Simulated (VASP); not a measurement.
# HfO2: convergence with the SCF solver and speed settings, part 2 of 4

How sensitive are energy, pressure and forces of HfO2 to the SCF solver and speed settings? The series runs use PBE. The start is a cell from a database of measured crystal structures.

VASP 6.6.1; PBE; plane waves and PAW (Hf_pv, O).

Still holding for the runs below: Spin-orbit coupling is off here; with elements this heavy it splits and shifts levels by tenths of an eV or more.

So far. Step 3 (SCF solver: ALGO = Fast): Against the first of the series the energy stays within 0.01 meV an atom and the pressure within 0.01 GPa, after 18 cycles in 37 s. Step 4 (SCF solver: ALGO = VeryFast): Against the first of the series the energy stays within 0.01 meV an atom; the pressure moves by -0.01 GPa, after 22 cycles in 38 s.

## Step 5: SCF solver: ALGO = All

The input, INCAR:

```
SYSTEM = HfO2
PREC = Accurate
ENCUT = 520
EDIFF = 1E-06
NELM = 100
ISMEAR = -1
SIGMA = 0.05
LREAL = .FALSE.
ALGO = All
GGA = PE
NBANDS = 56
LASPH = .TRUE.
LORBIT = 11
LWAVE = .FALSE.
LCHARG = .FALSE.
KPAR = 8
ISIF = 2
```

The input, POSCAR:

```
HfO2
1.0
    5.1180000000      0.0000000000      0.0000000000
    0.0000000000      5.1857000000      0.0000000000
   -0.8586630598      0.0000000000      5.2138671406
Hf O
4 8
Direct
    0.2755000000      0.0397000000      0.2080000000
    0.7245000000      0.5397000000      0.2920000000
    0.7245000000      0.9603000000      0.7920000000
    0.2755000000      0.4603000000      0.7080000000
    0.4487000000      0.7581000000      0.4801000000
    0.5513000000      0.2581000000      0.0199000000
    0.5513000000      0.2419000000      0.5199000000
    0.4487000000      0.7419000000      0.9801000000
    0.0742000000      0.3316000000      0.3467000000
    0.9258000000      0.8316000000      0.1533000000
    0.9258000000      0.6684000000      0.6533000000
    0.0742000000      0.1684000000      0.8467000000
```

The input, KPOINTS:

```
Automatic mesh
0
Gamma
5 5 5
0 0 0
```

PAW data sets: Hf_pv and O (PBE family, release 64).

Started as:

```console
$ mpirun -np 8 vasp_std
```

The log of the run:

```text
[... set-up lines as in an earlier step ...]
 entering main loop
       N       E                     dE             d eps       ncg     rms           ort
DAV:   1     0.572090851607E+03    0.57209E+03   -0.52988E+04  2184   0.162E+03
DAV:   2    -0.108349377056E+03   -0.68044E+03   -0.65918E+03  2184   0.408E+02
DAV:   3    -0.143324472512E+03   -0.34975E+02   -0.34826E+02  2184   0.845E+01
DAV:   4    -0.143800353081E+03   -0.47588E+00   -0.47503E+00  2184   0.107E+01
DAV:   5    -0.143807688466E+03   -0.73354E-02   -0.73335E-02  2184   0.125E+00
SDA:   6    -0.820876684320E+02    0.61720E+02   -0.73335E-02  2184   0.199E+03   0.000E+00
 gam= 0.000 g(H,U,f)=  0.175E+03 0.240E+02 0.700E-11 ort(H,U,f) = 0.000E+00 0.000E+00 0.000E+00
 gam= 0.000 trial= 0.400  step=  0.3499 mean=  0.4000
CGA:   7    -0.116980526407E+03   -0.34893E+02   -0.34743E+02  2184   0.943E+01  -0.208E+01
 gam= 0.047 g(H,U,f)=  0.777E+01 0.166E+01 0.149E-12 ort(H,U,f) =-0.952E+01 0.744E+01 0.560E-12
 gam= 0.047 trial= 0.395  step=  0.8928 mean=  0.3950
[...]
gam= 0.289 trial= 0.579  step=  0.7273 mean=  0.5794
CGA:  16    -0.122028572413E+03   -0.81085E-04   -0.81680E-04  2184   0.675E-04  -0.804E-05
 gam= 0.296 g(H,U,f)=  0.643E-04 0.316E-05 0.280E-16 ort(H,U,f) =-0.651E-05-0.153E-05 0.102E-16
 gam= 0.296 trial= 0.594  step=  0.7292 mean=  0.5942
CGA:  17    -0.122028596008E+03   -0.23595E-04   -0.23729E-04  2184   0.205E-04  -0.198E-05
 gam= 0.304 g(H,U,f)=  0.192E-04 0.131E-05 0.541E-17 ort(H,U,f) =-0.986E-06-0.996E-06-0.164E-16
 gam= 0.304 trial= 0.608  step=  0.7815 mean=  0.6077
CGA:  18    -0.122028603756E+03   -0.77481E-05   -0.77824E-05  2184   0.557E-05  -0.394E-06
 gam= 0.271 g(H,U,f)=  0.536E-05 0.213E-06 0.579E-18 ort(H,U,f) =-0.550E-06 0.155E-06-0.147E-18
 gam= 0.271 trial= 0.625  step=  0.8232 mean=  0.6251
CGA:  19    -0.122028606019E+03   -0.22629E-05   -0.22483E-05  2184   0.150E-05   0.149E-06
 gam= 0.269 g(H,U,f)=  0.144E-05 0.522E-07 0.117E-17 ort(H,U,f) = 0.887E-07 0.606E-07-0.913E-18
 gam= 0.269 trial= 0.645  step=  0.6691 mean=  0.6449
CGA:  20    -0.122028606536E+03   -0.51758E-06   -0.51365E-06  2184   0.386E-06   0.323E-06
 gam= 0.258 g(H,U,f)=  0.362E-06 0.241E-07 0.905E-20 ort(H,U,f) = 0.290E-06 0.335E-07 0.360E-19
 gam= 0.258 trial= 0.647  step=  0.5141 mean=  0.6473
 final diagonalization occupied
   1 F= -.12202861E+03 E0= -.12202861E+03  d E =-.713618E-10
```

Elapsed: 35 s, on 8 MPI ranks of Intel Xeon 6975P-C (Granite Rapids), shared host; peak memory 5 GiB; 4 min of CPU time.

From OUTCAR (step 5):

```text
  Total        2.3319694      1.7076256      2.8473159      0.0000000      0.0000000      0.2311477
  in kB       27.0001264     19.7713174     32.9669371      0.0000000      0.0000000      2.6762858
  external PRESSURE =      26.5794603 kB  Pullay stress =       0.0000000 kB

 POSITION                                       TOTAL-FORCE (eV/Angst)
 -----------------------------------------------------------------------------------
      1.23141      0.20587      1.08448         0.159339      0.017550      0.030196
      3.45726      2.79872      1.52245        -0.159339      0.017550     -0.030196
      3.02793      4.97983      4.12938        -0.159339     -0.017550     -0.030196
      0.80208      2.38698      3.69142         0.159339     -0.017550      0.030196
      1.88420      3.93128      2.50318        -0.114232     -0.031665     -0.078844
      2.80447      1.33843      0.10376         0.114232     -0.031665      0.078844
      2.37513      1.25442      2.71069         0.114232      0.031665      0.078844
      1.45487      3.84727      5.11011        -0.114232      0.031665     -0.078844
      0.08206      1.71958      1.80765        -0.403947      0.180179     -0.117945
      4.60661      4.31243      0.79929         0.403947      0.180179      0.117945
      4.17728      3.46612      3.40622         0.403947     -0.180179      0.117945
     -0.34727      0.87327      4.41458        -0.403947     -0.180179     -0.117945
 -----------------------------------------------------------------------------------
    total drift:                                0.000000     -0.000000      0.000000

  FREE ENERGIE OF THE ION-ELECTRON SYSTEM (eV)
  ---------------------------------------------------
  free  energy   TOTEN  =      -122.0286065365 eV

  energy  without entropy=     -122.0286065364  energy(sigma->0) =     -122.02860654

[... 2 parts as in an earlier step ...]

[... 1 further part left out ...]
[key lines of the parts left out:]
E-fermi :   4.1298
```

Against the first of the series the energy stays within 0.01 meV an atom and the pressure within 0.01 GPa, after 20 cycles in 35 s.

## Step 6: SCF solver: ALGO = Damped

INCAR: that of step 5 with these lines changed.

```diff
@@ -8,3 +8,3 @@
 LREAL = .FALSE.
-ALGO = All
+ALGO = Damped
 GGA = PE
```

POSCAR is that of step 5.

KPOINTS is that of step 5.

Started as:

```console
$ mpirun -np 8 vasp_std
```

The log of the run:

```text
[... set-up lines as in an earlier step ...]
 entering main loop
       N       E                     dE             d eps       ncg     rms           ort
DAV:   1     0.760840953007E+03    0.76084E+03   -0.50659E+04  2184   0.162E+03
DAV:   2    -0.749617549660E+01   -0.76834E+03   -0.73353E+03  2184   0.439E+02
DAV:   3    -0.122188149786E+03   -0.11469E+03   -0.11155E+03  2184   0.145E+02
DAV:   4    -0.139969299224E+03   -0.17781E+02   -0.17599E+02  2184   0.592E+01
[...]
DMP:  25    -0.122028604672E+03   -0.39728E-05   -0.15604E-05  2184   0.206E-05   0.481E-05
DMP:  26    -0.122028605829E+03   -0.11560E-05   -0.90137E-06  2184   0.158E-05   0.176E-05
DMP:  27    -0.122028606381E+03   -0.55224E-06   -0.23547E-06  2184   0.282E-06   0.803E-06
 final diagonalization occupied
   1 F= -.12202861E+03 E0= -.12202861E+03  d E =-.187977E-10
```

It took 34 s on 8 MPI ranks; peak memory 5 GiB; 4.4 min of CPU time.

Parts of OUTCAR (step 6):

```text
  Total        2.3343150      1.7098952      2.8491432      0.0000000      0.0000000      0.2307807
  in kB       27.0272846     19.7975953     32.9880943      0.0000000      0.0000000      2.6720370
  external PRESSURE =      26.6043248 kB  Pullay stress =       0.0000000 kB

 POSITION                                       TOTAL-FORCE (eV/Angst)
 -----------------------------------------------------------------------------------
      1.23141      0.20587      1.08448         0.159903      0.017545      0.030366
      3.45726      2.79872      1.52245        -0.159903      0.017545     -0.030366
      3.02793      4.97983      4.12938        -0.159903     -0.017545     -0.030366
      0.80208      2.38698      3.69142         0.159903     -0.017545      0.030366
      1.88420      3.93128      2.50318        -0.113970     -0.031574     -0.078757
      2.80447      1.33843      0.10376         0.113970     -0.031574      0.078757
      2.37513      1.25442      2.71069         0.113970      0.031574      0.078757
      1.45487      3.84727      5.11011        -0.113970      0.031574     -0.078757
      0.08206      1.71958      1.80765        -0.403747      0.180186     -0.117831
      4.60661      4.31243      0.79929         0.403747      0.180186      0.117831
      4.17728      3.46612      3.40622         0.403747     -0.180186      0.117831
     -0.34727      0.87327      4.41458        -0.403747     -0.180186     -0.117831
 -----------------------------------------------------------------------------------
    total drift:                                0.000000     -0.000000      0.000000

  FREE ENERGIE OF THE ION-ELECTRON SYSTEM (eV)
  ---------------------------------------------------
  free  energy   TOTEN  =      -122.0286063808 eV

  energy  without entropy=     -122.0286063808  energy(sigma->0) =     -122.02860638

[... 2 parts as in an earlier step ...]

[... 1 further part left out ...]
[key lines of the parts left out:]
E-fermi :   4.1995
```

Against the first of the series the energy stays within 0.01 meV an atom and the pressure within 0.01 GPa, after 27 cycles in 34 s.

## Step 7: SCF solver: AMIX = 0.1, BMIX = 0.01

INCAR: that of step 6 with these lines changed.

```diff
@@ -8,3 +8,3 @@
 LREAL = .FALSE.
-ALGO = Damped
+ALGO = Normal
 GGA = PE
@@ -17 +17,3 @@
 ISIF = 2
+AMIX = 0.1
+BMIX = 0.01
```

POSCAR is that of step 6.

KPOINTS is that of step 6.

Started as:

```console
$ mpirun -np 8 vasp_std
```

The log of the run:

```text
[... set-up lines as in an earlier step ...]
 entering main loop
       N       E                     dE             d eps       ncg     rms          rms(c)
[... 5 cycles as in an earlier step ...]
DAV:   6    -0.133068606800E+03    0.10739E+02   -0.82741E+00  5112   0.119E+01    0.103E+02
DAV:   7    -0.123435527771E+03    0.96331E+01   -0.96687E+01  4848   0.375E+01    0.863E+01
DAV:   8    -0.136480687000E+03   -0.13045E+02   -0.13256E+02  4688   0.427E+01    0.313E+01
DAV:   9    -0.121965335188E+03    0.14515E+02   -0.83166E+01  4696   0.356E+01    0.635E+00
[...]
DAV:  21    -0.122028606763E+03    0.47563E-05   -0.93017E-06  5256   0.149E-02    0.221E-01
DAV:  22    -0.122028606929E+03   -0.16673E-06   -0.13917E-05  5152   0.173E-02    0.109E-02
DAV:  23    -0.122028607234E+03   -0.30426E-06   -0.10124E-06  3288   0.490E-03
   1 F= -.12202861E+03 E0= -.12202861E+03  d E =-.130215E-10
```

It took 43 s on 8 MPI ranks; peak memory 3.2 GiB; 5.5 min of CPU time.

Parts of OUTCAR (step 7):

```text
  Total        2.3359183      1.7133025      2.8534207      0.0000000      0.0000000      0.2310296
  in kB       27.0458480     19.8370458     33.0376201      0.0000000      0.0000000      2.6749190
  external PRESSURE =      26.6401713 kB  Pullay stress =       0.0000000 kB

 POSITION                                       TOTAL-FORCE (eV/Angst)
 -----------------------------------------------------------------------------------
      1.23141      0.20587      1.08448         0.159448      0.017549      0.030271
      3.45726      2.79872      1.52245        -0.159448      0.017549     -0.030271
      3.02793      4.97983      4.12938        -0.159448     -0.017549     -0.030271
      0.80208      2.38698      3.69142         0.159448     -0.017549      0.030271
      1.88420      3.93128      2.50318        -0.114089     -0.031597     -0.078714
      2.80447      1.33843      0.10376         0.114089     -0.031597      0.078714
      2.37513      1.25442      2.71069         0.114089      0.031597      0.078714
      1.45487      3.84727      5.11011        -0.114089      0.031597     -0.078714
      0.08206      1.71958      1.80765        -0.403926      0.180253     -0.117845
      4.60661      4.31243      0.79929         0.403926      0.180253      0.117845
      4.17728      3.46612      3.40622         0.403926     -0.180253      0.117845
     -0.34727      0.87327      4.41458        -0.403926     -0.180253     -0.117845
 -----------------------------------------------------------------------------------
    total drift:                                0.000000     -0.000000      0.000000

  FREE ENERGIE OF THE ION-ELECTRON SYSTEM (eV)
  ---------------------------------------------------
  free  energy   TOTEN  =      -122.0286072336 eV

  energy  without entropy=     -122.0286072336  energy(sigma->0) =     -122.02860723

[... 2 parts as in an earlier step ...]

[... 1 further part left out ...]
[key lines of the parts left out:]
E-fermi :   4.2181
```

Against the first of the series the energy stays within 0.01 meV an atom and the pressure within 0.01 GPa, after 23 cycles in 43 s.

## Step 8: SCF solver: AMIX = 0.8

INCAR: that of step 7 with these lines changed.

```diff
@@ -17,3 +17,2 @@
 ISIF = 2
-AMIX = 0.1
-BMIX = 0.01
+AMIX = 0.8
```

POSCAR is that of step 7.

KPOINTS is that of step 7.

Started as:

```console
$ mpirun -np 8 vasp_std
```

The log of the run:

```text
[... set-up lines as in an earlier step ...]
 entering main loop
       N       E                     dE             d eps       ncg     rms          rms(c)
[... 5 cycles as in an earlier step ...]
DAV:   6    -0.150447496075E+03   -0.66398E+01   -0.46965E+02  4696   0.826E+01    0.114E+02
DAV:   7    -0.121819576009E+03    0.28628E+02   -0.17366E+02  4568   0.470E+01    0.700E+01
DAV:   8    -0.124002874770E+03   -0.21833E+01   -0.15494E+01  5184   0.215E+01    0.328E+01
DAV:   9    -0.122104958638E+03    0.18979E+01   -0.96332E+00  5192   0.142E+01    0.532E+00
[...]
DAV:  16    -0.122028609818E+03    0.53643E-05   -0.10548E-05  5840   0.142E-02    0.267E-02
DAV:  17    -0.122028607284E+03    0.25343E-05   -0.54878E-06  4680   0.104E-02    0.204E-02
DAV:  18    -0.122028606720E+03    0.56382E-06   -0.25610E-06  4120   0.703E-03
   1 F= -.12202861E+03 E0= -.12202861E+03  d E =-.130714E-10
```

Run time: 32 s. Hardware: 8 MPI ranks; peak memory 3.2 GiB; 4.2 min of CPU time.

From OUTCAR (step 8):

```text
  Total        2.3308817      1.7066910      2.8465502      0.0000000      0.0000000      0.2309345
  in kB       26.9875334     19.7604964     32.9580718      0.0000000      0.0000000      2.6738179
  external PRESSURE =      26.5687005 kB  Pullay stress =       0.0000000 kB

 POSITION                                       TOTAL-FORCE (eV/Angst)
 -----------------------------------------------------------------------------------
      1.23141      0.20587      1.08448         0.159156      0.017583      0.030280
      3.45726      2.79872      1.52245        -0.159156      0.017583     -0.030280
      3.02793      4.97983      4.12938        -0.159156     -0.017583     -0.030280
      0.80208      2.38698      3.69142         0.159156     -0.017583      0.030280
      1.88420      3.93128      2.50318        -0.114340     -0.031540     -0.078809
      2.80447      1.33843      0.10376         0.114340     -0.031540      0.078809
      2.37513      1.25442      2.71069         0.114340      0.031540      0.078809
      1.45487      3.84727      5.11011        -0.114340      0.031540     -0.078809
      0.08206      1.71958      1.80765        -0.404119      0.180235     -0.117995
      4.60661      4.31243      0.79929         0.404119      0.180235      0.117995
      4.17728      3.46612      3.40622         0.404119     -0.180235      0.117995
     -0.34727      0.87327      4.41458        -0.404119     -0.180235     -0.117995
 -----------------------------------------------------------------------------------
    total drift:                                0.000000     -0.000000      0.000000

  FREE ENERGIE OF THE ION-ELECTRON SYSTEM (eV)
  ---------------------------------------------------
  free  energy   TOTEN  =      -122.0286067198 eV

  energy  without entropy=     -122.0286067198  energy(sigma->0) =     -122.02860672

[... 2 parts as in an earlier step ...]

[... 1 further part left out ...]
[key lines of the parts left out:]
E-fermi :   4.2184
```

Against the first of the series the energy stays within 0.01 meV an atom and the pressure within 0.01 GPa, after 18 cycles in 32 s.

## Step 9: SCF solver: IMIX = 1, AMIX = 0.2

INCAR: that of step 8 with these lines changed.

```diff
@@ -17,2 +17,3 @@
 ISIF = 2
-AMIX = 0.8
+IMIX = 1
+AMIX = 0.2
```

POSCAR is that of step 8.

KPOINTS is that of step 8.

Started as:

```console
$ mpirun -np 8 vasp_std
```

The log of the run:

```text
[... set-up lines as in an earlier step ...]
 entering main loop
       N       E                     dE             d eps       ncg     rms          rms(c)
[... 5 cycles as in an earlier step ...]
DAV:   6    -0.127328131736E+03    0.16480E+02   -0.26609E+01  5024   0.210E+01    0.974E+01
DAV:   7    -0.123361358822E+03    0.39668E+01   -0.88697E+00  5304   0.113E+01    0.901E+01
DAV:   8    -0.122475148678E+03    0.88621E+00   -0.17330E+00  5352   0.500E+00    0.777E+01
DAV:   9    -0.122220159307E+03    0.25499E+00   -0.28029E-01  5800   0.201E+00    0.645E+01
[...]
DAV:  39    -0.122028602147E+03   -0.16215E-05   -0.15662E-07  2816   0.198E-03    0.867E-02
DAV:  40    -0.122028603334E+03   -0.11875E-05   -0.11273E-07  2680   0.168E-03    0.693E-02
DAV:  41    -0.122028604205E+03   -0.87060E-06   -0.78996E-08  2616   0.138E-03
   1 F= -.12202860E+03 E0= -.12202860E+03  d E =-.135751E-10
```

Elapsed: 63 s, on 8 MPI ranks; peak memory 3 GiB; 8.3 min of CPU time.

Parts of OUTCAR (step 9):

```text
  Total        2.3340796      1.7094541      2.8488190      0.0000000      0.0000000      0.2290217
  in kB       27.0245584     19.7924885     32.9843408      0.0000000      0.0000000      2.6516711
  external PRESSURE =      26.6004626 kB  Pullay stress =       0.0000000 kB

 POSITION                                       TOTAL-FORCE (eV/Angst)
 -----------------------------------------------------------------------------------
      1.23141      0.20587      1.08448         0.159361      0.017547      0.030381
      3.45726      2.79872      1.52245        -0.159361      0.017547     -0.030381
      3.02793      4.97983      4.12938        -0.159361     -0.017547     -0.030381
      0.80208      2.38698      3.69142         0.159361     -0.017547      0.030381
      1.88420      3.93128      2.50318        -0.114030     -0.031622     -0.078721
      2.80447      1.33843      0.10376         0.114030     -0.031622      0.078721
      2.37513      1.25442      2.71069         0.114030      0.031622      0.078721
      1.45487      3.84727      5.11011        -0.114030      0.031622     -0.078721
      0.08206      1.71958      1.80765        -0.403953      0.180294     -0.117754
      4.60661      4.31243      0.79929         0.403953      0.180294      0.117754
      4.17728      3.46612      3.40622         0.403953     -0.180294      0.117754
     -0.34727      0.87327      4.41458        -0.403953     -0.180294     -0.117754
 -----------------------------------------------------------------------------------
    total drift:                                0.000000     -0.000000      0.000000

  FREE ENERGIE OF THE ION-ELECTRON SYSTEM (eV)
  ---------------------------------------------------
  free  energy   TOTEN  =      -122.0286042050 eV

  energy  without entropy=     -122.0286042050  energy(sigma->0) =     -122.02860421

[... 2 parts as in an earlier step ...]

[... 1 further part left out ...]
[key lines of the parts left out:]
E-fermi :   4.2162
```

Against the first of the series the energy stays within 0.01 meV an atom and the pressure within 0.01 GPa, after 41 cycles in 63 s.

## Step 10: The SCF solver series as a table

This step: convergence of PBE results with the solver; plane waves and PAW (VASP 6.6.1).

This step runs nothing: it gathers the runs above.

Differences are taken from the run with ALGO = Normal. Results of the series, by row:

```csv
setting,status,energy less the reference (meV/atom),pressure (GPa),largest force difference (meV/Å),gap (eV),SCF cycles,wall time (s)
ALGO = Normal,converged,0,2.66,0,4.165,16,35
ALGO = Fast,converged,6.67e-6,2.664,0.068,4.165,18,37
ALGO = VeryFast,converged,-7.50e-6,2.649,0.193,4.165,22,38
ALGO = All,converged,8.33e-6,2.658,0.146,4.165,20,35
ALGO = Damped,converged,2.17e-5,2.66,0.499,4.165,27,34
"AMIX = 0.1, BMIX = 0.01",converged,-4.92e-5,2.664,0.071,4.165,23,43
AMIX = 0.8,converged,-6.67e-6,2.657,0.248,4.165,18,32
"IMIX = 1, AMIX = 0.2",converged,2.02e-4,2.66,0.114,4.164,41,63
```

(Part 2 of 4 ends here.)

[Lines on the potential files, build, host, timing and source positions are cut from VASP's logs without a mark.]

[Logs are printed without paths, hosts, clocks, repeated set-up lines and the standing remarks that a program may print on its own settings, such as how far it seeks lower states.]

[Hosts, paths, dates, database ids (printed as entryN), source tags and the programs' standing remarks are cut or masked in the printed files.]

[A measured line is paired with the nearest computed mode of its activity, which favours agreement.]

[In band tables of VASP the shares of atoms and orbitals are scaled to a sum of 1 inside the atoms' spheres.]
